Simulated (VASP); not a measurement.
TiB4Mo:

```
Ti B Mo
1.0
     3.05314    0.00000    0.00000
    -1.52657    2.64410    0.00000
     0.00000    0.00000    6.45059
Ti B Mo
1 4 1
Direct
  0.00000 0.00000 0.50000
  0.33333 0.66667 0.74380
  0.33333 0.66667 0.25620
  0.66667 0.33333 0.74380
  0.66667 0.33333 0.25620
  0.00000 0.00000 0.00000
```

- Program: VASP 6.6.1
- Task: relaxation of volume and atoms at fixed shape
- Functional: PBEsol
- Potentials or basis: VASP PAW PBE potentials, release 64 (Ti_sv, B, Mo_sv)
- Cutoff: 500 eV
- k mesh: 17 × 17 × 7
- Occupations: gaussian, width 0.1 eV
- Spin: no spin polarisation

At the start: pressure -6.5 GPa; volume 8.68 Å³/atom.

Task: Where does the relaxation end?

Result: Over 3 steps the energy falls by 4.1 meV/atom and the volume is 8.48 Å³/atom (-2.3 %); space group P6/mmm (No. 191, to 0.1 Å) before and after.

Step by step:
| step | energy change (eV) | largest force (eV/Å) | pressure (GPa) | volume (Å³) |
| --- | --- | --- | --- | --- |
| 1 | 0.0000 | 0.0532 | -6.51 | 52.07 |
| 2 | 0.0144 | 0.0446 | 8.94 | 49.46 |
| 3 | -0.0246 | 0.0126 | -0.03 | 50.90 |

Final structure:
```
Ti B Mo
1.0
     3.02996    0.00000    0.00000
    -1.51498    2.62403    0.00000
     0.00000    0.00000    6.40162
Ti B Mo
1 4 1
Direct
  0.00000 0.00000 0.50000
  0.33333 0.66667 0.74397
  0.33333 0.66667 0.25603
  0.66667 0.33333 0.74397
  0.66667 0.33333 0.25603
  0.00000 0.00000 0.00000
```

Caveat: the PAW data sets were made with another functional, which shifts forces and pressure a little.

Timing: the PBEsol cell relaxation behind this (6 atoms in its input) took 10 min of wall time on one MPI rank of virtual AMD Turin. The command was `mpirun -np 1 vasp_std > vasp.out`. The host was shared, so the time is rough.
